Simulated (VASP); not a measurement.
# NiB15P16 (a cell with a defect) in VASP: single point with PBE

Aim: the single point of NiB15P16 (a cell with a defect) with PBE.

Everything below comes from runs of VASP 6.6.1. Logs are shortened: lines on timing, memory, paths and dates and some standing lists are left out, and cuts for length are marked.

## (1) The cell of the first run

The cell holds a defect, 32 atoms: a = 7.878 Å, b = 7.878 Å, c = 7.878 Å, α = 109.47°, β = 109.47°, γ = 109.47°.

## (2) Single point, PBE, collinear spin, ferromagnetic start

Input file INCAR:

```
SYSTEM = NiB15P16
PREC = Accurate
ENCUT = 520
EDIFF = 1E-6
ISMEAR = 0
SIGMA = 0.01
LREAL = Auto
LASPH = .TRUE.
NELM = 150
ALGO = Normal
ISIF = 2
LWAVE = .FALSE.
LCHARG = .FALSE.
ISPIN = 2
MAGMOM = 2 0 0 0 0 0 0 0 0 0 0 0 0 0 0 0 0 0 0 0 0 0 0 0 0 0 0 0 0 0 0 0
LORBIT = 11
LMAXMIX = 4
GGA = PE
NBANDS = 94
```

Input file KPOINTS:

```
Automatic mesh
0
Gamma
  2 2 2
  0.5 0.5 0.5
```

Input file POSCAR:

```
NiB15P16
1.0
   -4.5481927936      4.5481927936     -4.5481927936
    4.5481927936     -4.5481927936     -4.5481927936
   -4.5481927936     -4.5481927936      4.5481927936
Ni B P
1 15 16
Direct
    0.0000000000      0.2500000000      0.7500000000
    0.7475347542      0.2500000000      1.0029270879
    0.5000000000      0.2500000000      0.2500000000
    0.2529270879     -0.0024652458      0.7500000000
    0.2529270879      0.2500000000      0.4975347542
    1.0000000000      0.9975347542      1.0029270879
    0.7470729121     -0.0029270879      0.2446076662
    0.5000000000      0.7500000000      0.7500000000
    0.4946076662     -0.0029270879      0.4970729121
    0.2524652458      0.7553923338      1.0024652458
    0.0000000000      0.7500000000      0.2500000000
    0.7475347542      0.5029270879      0.7500000000
    0.7470729121      0.7446076662      0.4970729121
    0.5053923338      0.5024652458      1.0024652458
    0.2524652458      0.5024652458      0.2553923338
    0.0000000000      0.5029270879      0.4975347542
    0.0000000000      0.5203396023      0.7500000000
    0.7532913356      0.5016468310      0.0016468310
    0.4983554954      0.4967086644      0.2483554954
    0.2703396023      0.2500000000      0.7500000000
    0.2516468310      0.5016468310      0.5032913356
    0.0000000000      0.2500000000      0.0203396023
    0.7483531690      0.2500000000      0.2516445046
    0.5016445046     -0.0016468310      0.7500000000
    0.5016445046      0.2500000000      0.4983531690
    0.2516468310      0.0032913356      0.0016468310
    0.0000000000     -0.0016468310      0.2516445046
    0.7483531690      0.7516445046      0.7500000000
    0.7296603977     -0.0203396023      0.4796603977
    0.4983554954      0.7483554954     -0.0032913356
    0.2467086644      0.7483554954      0.2483554954
    0.0000000000      0.7516445046      0.4983531690
```

Potentials or basis: VASP PAW PBE potentials, release 64 (Ni, B, P).

Launch:

```bash
$ cat potpaw_PBE.64/Ni/POTCAR potpaw_PBE.64/B/POTCAR potpaw_PBE.64/P/POTCAR > POTCAR
$ mpirun -np 1 vasp_std > vasp.out
```

OUTCAR:

```text
SYSTEM = NiB15P16
   PREC = Accurate
   ENCUT = 520
   EDIFF = 1E-6
   ISMEAR = 0
   LREAL = Auto
   LASPH = .TRUE.
   NELM = 150
   ISIF = 2
   ISPIN = 2
   LORBIT = 11
   GGA = PE

 ion  position               nearest neighbor table
   1  0.000  0.250  0.750-  17 2.13  20 2.13  22 2.13  29 2.13
   2  0.748  0.250  0.003-  22 1.95  23 1.96  24 1.97  18 1.97
   3  0.500  0.250  0.250-  23 1.95  25 1.95  26 1.95  19 1.95
   4  0.253  0.998  0.750-  20 1.95  24 1.96  32 1.97  26 1.97
   5  0.253  0.250  0.498-  20 1.95  25 1.96  27 1.97  21 1.97
   6  0.000  0.998  0.003-  22 1.95  27 1.96  28 1.97  26 1.97
[... 24 lines left out ...]
  31  0.247  0.748  0.248-  11 1.95   9 1.96  15 1.97  10 1.97
  32  0.000  0.752  0.498-  11 1.95  16 1.96  13 1.97   4 1.97

  LATTYP: Found a body centered cubic cell.
 ALAT       =     9.0963855872

  Lattice vectors:

 A1 = (  -4.5481927936,   4.5481927936,  -4.5481927936)
 A2 = (   4.5481927936,  -4.5481927936,  -4.5481927936)
 A3 = (  -4.5481927936,  -4.5481927936,   4.5481927936)

Analysis of symmetry for initial positions (statically):
=====================================================================
 Subroutine PRICEL returns:
 Original cell was already a primitive cell.

 Routine SETGRP: Setting up the symmetry group for a
 body centered cubic supercell.

 Subroutine GETGRP returns: Found 24 space group operations
 (whereof  2 operations were pure point group operations)
 out of a pool of 48 trial point group operations.

The static configuration has the point symmetry C_1h.
 The point group associated with its full space group is T_d .

Analysis of symmetry for dynamics (positions and initial velocities):
=====================================================================
 Subroutine PRICEL returns:
 Original cell was already a primitive cell.

 Routine SETGRP: Setting up the symmetry group for a
 body centered cubic supercell.

 Subroutine GETGRP returns: Found 24 space group operations
 (whereof  2 operations were pure point group operations)
 out of a pool of 48 trial point group operations.

The dynamic configuration has the point symmetry C_1h.
 The point group associated with its full space group is T_d .

Analysis of structural, dynamic, and magnetic symmetry:
=====================================================================
 Subroutine PRICEL returns:
 Original cell was already a primitive cell.

 Routine SETGRP: Setting up the symmetry group for a
 body centered cubic supercell.

 Subroutine GETGRP returns: Found 24 space group operations
 (whereof  2 operations were pure point group operations)
 out of a pool of 48 trial point group operations.
[... 184 lines left out ...]
  free energy    TOTEN  =      -202.88949154 eV

  energy without entropy =     -202.88949154  energy(sigma->0) =     -202.88949154

 E-fermi :   7.7684     XC(G=0): -10.9708

 val. band max:        7.7187270613   @ k =   0.2500   0.2500   0.2500
 cond. band min:       7.8283951939   @ k =  -0.2500   0.2500   0.2500
 fundamental gap:      0.1096681325
 Fermi energy:         7.7684034914

 spin component 1

 k-point     1 :       0.2500    0.2500    0.2500
  band No.  band energies     occupation
      1      -6.9210      1.00000
      2      -6.9210      1.00000
      3      -6.9210      1.00000
      4      -6.5843      1.00000
      5      -4.3798      1.00000
      6      -4.3798      1.00000
[... 153 lines left out ...]
     78      11.0420      0.00000
     79      11.1542      0.00000
 Fermi energy:         7.7684034914

 spin component 2

 k-point     1 :       0.2500    0.2500    0.2500
  band No.  band energies     occupation
      1      -6.8566      1.00000
      2      -6.8566      1.00000
      3      -6.8566      1.00000
      4      -6.4647      1.00000
      5      -4.2904      1.00000
      6      -4.2904      1.00000
[... 153 lines left out ...]
     78      11.1186      0.00000
     79      11.2322      0.00000
 [bands above 79 left out]

------------------------ aborting loop because EDIFF is reached ----------------------------------------

  FORCE on cell =-STRESS in cart. coord.  units (eV):
  Direction    XX          YY          ZZ          XY          YZ          ZX
  --------------------------------------------------------------------------------------
  -------------------------------------------------------------------------------------
  Total        8.8501456      8.8501456      8.8501456      0.0000000      0.0000000      0.0000000
  in kB       37.6777022     37.6777022     37.6777022      0.0000000      0.0000000      0.0000000
  external PRESSURE =      37.6777022 kB  Pullay stress =       0.0000000 kB

 VOLUME and BASIS-vectors are now :
 -----------------------------------------------------------------------------
  energy-cutoff  :      520.00
  volume of cell :      376.34
      direct lattice vectors                 reciprocal lattice vectors
    -4.548192794  4.548192794 -4.548192794    -0.109933774  0.000000000 -0.109933774
     4.548192794 -4.548192794 -4.548192794     0.000000000 -0.109933774 -0.109933774
    -4.548192794 -4.548192794  4.548192794    -0.109933774 -0.109933774  0.000000000

 POSITION                                       TOTAL-FORCE (eV/Angst)
 -----------------------------------------------------------------------------------
     -2.27410     -4.54819      2.27410        -0.000000      0.000000      0.000000
     -2.27620      2.24957     -4.52367        -0.002890      0.005628     -0.005628
     -2.27410      0.00000     -2.27410        -0.000000      0.000000      0.000000
     -0.02453     -6.79776     -2.27620         0.005628     -0.005628     -0.002890
     -2.27620     -2.24957     -0.02453        -0.002890     -0.005628      0.005628
      4.52367     -4.55029     -4.52367         0.005628     -0.002890     -0.005628
[... 24 lines left out ...]
      1.15202     -3.41116     -3.39617         0.001707     -0.000233      0.001707
      1.15202     -5.68523     -1.15202         0.001707      0.000233     -0.001707
 -----------------------------------------------------------------------------------
    total drift:                                0.000005      0.000005      0.000004

  FREE ENERGIE OF THE ION-ELECTRON SYSTEM (eV)
  ---------------------------------------------------
  free  energy   TOTEN  =      -202.8894915406 eV

  energy  without entropy=     -202.8894915406  energy(sigma->0) =     -202.88949154

 total charge

# of ion       s       p       d       tot
------------------------------------------
    1        0.610   0.681   8.429   9.721
    2        0.671   1.270   0.000   1.941
    3        0.672   1.296   0.000   1.969
    4        0.671   1.270   0.000   1.941
    5        0.671   1.270   0.000   1.941
    6        0.671   1.270   0.000   1.941
[... 24 lines left out ...]
   31        0.994   1.573   0.000   2.567
   32        0.994   1.573   0.000   2.567
--------------------------------------------------
tot         26.621  44.992   8.429  80.042

 magnetization (x)

# of ion       s       p       d       tot
------------------------------------------
    1        0.005   0.246   0.707   0.957
    2        0.002   0.015   0.000   0.016
    3        0.005   0.022   0.000   0.027
    4        0.002   0.015   0.000   0.016
    5        0.002   0.015   0.000   0.016
    6        0.002   0.015   0.000   0.016
[... 24 lines left out ...]
   31        0.003   0.019   0.000   0.022
   32        0.003   0.019   0.000   0.022
--------------------------------------------------
tot          0.118   1.194   0.707   2.019
```

OSZICAR:

```text
N       E                     dE             d eps       ncg     rms          rms(c)
DAV:   1     0.632543722388E+03    0.63254E+03   -0.57640E+04   752   0.131E+03
[... 12 lines left out ...]
DAV:  14    -0.202890491584E+03    0.21767E-03   -0.68520E-04  1032   0.112E-01    0.637E-01
DAV:  15    -0.202889700709E+03    0.79088E-03   -0.83201E-04  1112   0.324E-01    0.367E-01
DAV:  16    -0.202889480101E+03    0.22061E-03   -0.74459E-04  1144   0.269E-01    0.132E-01
DAV:  17    -0.202889506195E+03   -0.26093E-04   -0.20251E-04   904   0.499E-02    0.100E-01
DAV:  18    -0.202889490291E+03    0.15903E-04   -0.38079E-05  1128   0.706E-02    0.354E-02
DAV:  19    -0.202889491351E+03   -0.10598E-05   -0.15596E-05  1096   0.173E-02    0.102E-02
DAV:  20    -0.202889491541E+03   -0.18965E-06   -0.14664E-06   576   0.419E-03
   1 F= -.20288949E+03 E0= -.20288949E+03  d E =-.405408E-13  mag=     3.0002
```

stdout:

```text
POSCAR found type information on POSCAR NiB P
 POSCAR found :  3 types and      32 ions
 scaLAPACK will be used
 LDA part: xc-table for (Slater+PW92), standard interpolation
 POSCAR, INCAR and KPOINTS ok, starting setup
 FFT: planning ... GRIDC
 FFT: planning ... GRID_SOFT
 FFT: planning ... GRID
 WAVECAR not read
 entering main loop
```

Run time: 4.6 min. Hardware: 1 thread of AMD EPYC 9R45 (Zen 5), shared host; peak memory 0.65 GiB.

What came out:

```
Free energy                                           : -202.8895 eV
Pressure                                              : 3.8 GPa
Largest force                                         : 0.011 eV/Å
Band gap on the k mesh                                : 0.11 eV
Net moment                                            : 3.00 μB per cell
Site moments                                          : Ni +0.96; B +0.02, +0.03 (each value once); P +0.13, +0.02 (each value once) μB
Valence electrons inside the program's atomic spheres : Ni 9.72; B 1.94, 1.97 (each value once); P 2.58, 2.57 (each value once)
```

Forces on the atoms (eV/Å):
```
Ni   0.000  0.000  0.000
B   -0.003  0.006 -0.006
B    0.000  0.000  0.000
B    0.006 -0.006 -0.003
B   -0.003 -0.006  0.006
B    0.006 -0.003 -0.006
B   -0.006 -0.006  0.003
B    0.000  0.000  0.000
B   -0.006  0.003 -0.006
B    0.003  0.006  0.006
B    0.000  0.000  0.000
B   -0.006  0.006 -0.003
B    0.003 -0.006 -0.006
B    0.006  0.003  0.006
B    0.006  0.006  0.003
B   -0.006 -0.003  0.006
P    0.006 -0.006 -0.006
P   -0.002  0.000 -0.002
P    0.000  0.002  0.002
P   -0.006  0.006 -0.006
P   -0.002 -0.002  0.000
P   -0.006 -0.006  0.006
P    0.000 -0.002  0.002
P   -0.002  0.002  0.000
P    0.000  0.002 -0.002
P    0.000 -0.002 -0.002
P   -0.002  0.000  0.002
P    0.002 -0.002  0.000
P    0.006  0.006  0.006
P    0.002  0.002  0.000
P    0.002  0.000  0.002
P    0.002  0.000 -0.002
```

Levels at points of the mesh, in eV from the valence-band top:
Spin up:
```tsv
k point	band 67	band 68	band 69	band 70	band 71	band 72
(0.25, 0.25, 0.25)	0.00	0.00	0.00	2.21	2.21	2.21
```
Spin down:
```csv
k point,band 63,band 64,band 65,band 66,band 67,band 68,band 69,band 70
"(0.25, 0.25, 0.25)",-1.38,-1.38,-1.37,-1.37,0.50,0.50,0.50,2.24
```
